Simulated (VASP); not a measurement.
**LuIO: single point with PBEsol+D3(BJ)**

Crystal: LuIO.

```xyz
6
Lattice="3.8931 0.0000 0.0000 0.0000 3.8931 0.0000 0.0000 0.0000 9.2714" Properties=species:S:1:pos:R:3 pbc="T T T"
Lu    2.9198    2.9198    3.5589
Lu    0.9733    0.9733    5.7125
I     0.9733    0.9733    1.6613
I     2.9198    2.9198    7.6102
O     2.9198    0.9733    4.6357
O     0.9733    2.9198    4.6357
```

| Property | Result |
| --- | --- |
| Program | VASP 6.6.1 |
| Task | single point |
| Functional | PBEsol |
| Dispersion | D3(BJ) |
| Potentials or basis | VASP PAW PBE potentials, release 64 (Lu, I, O) |
| Cutoff | 520 eV |
| k mesh | 5 × 5 × 2, shifted |
| Occupations | fermi-dirac, width 0.1 eV |
| Spin | no spin polarisation |

The pressure is -5.3 GPa and the largest force is 0.437 eV/Å. The band gap on the k mesh is 3.60 eV, indirect (least direct gap 4.20 eV) and the dispersion energy per atom is -0.269 eV.

Forces on the atoms (eV/Å):
```
Lu   0.000  0.000  0.437
Lu   0.000  0.000 -0.437
I    0.000  0.000  0.214
I    0.000  0.000 -0.214
O    0.000  0.000  0.000
O    0.000  0.000  0.000
```

Stress tensor (GPa, compression positive):
```
-5.87  0.00  0.00
 0.00 -5.87  0.00
 0.00  0.00 -4.25
```

Levels at points of the mesh, in eV from the valence-band top:
| k point | band 36 | band 37 | band 38 | band 39 | band 40 | band 41 |
| --- | --- | --- | --- | --- | --- | --- |
| (0.10, 0.10, 0.25) | -0.41 | -0.09 | -0.06 | 4.23 | 4.65 | 4.99 |

Run time: 67 s on 1 thread of Intel(R) Xeon(R) Platinum 8375C CPU @ 2.90GHz (Ice Lake), with other jobs on the host, peak memory 0.27 GiB.

Caveat: the PAW data sets were made with another functional, which shifts forces and pressure a little; spin-orbit coupling is left out, which moves the levels of the heavy elements. A k mesh can miss the band edges.
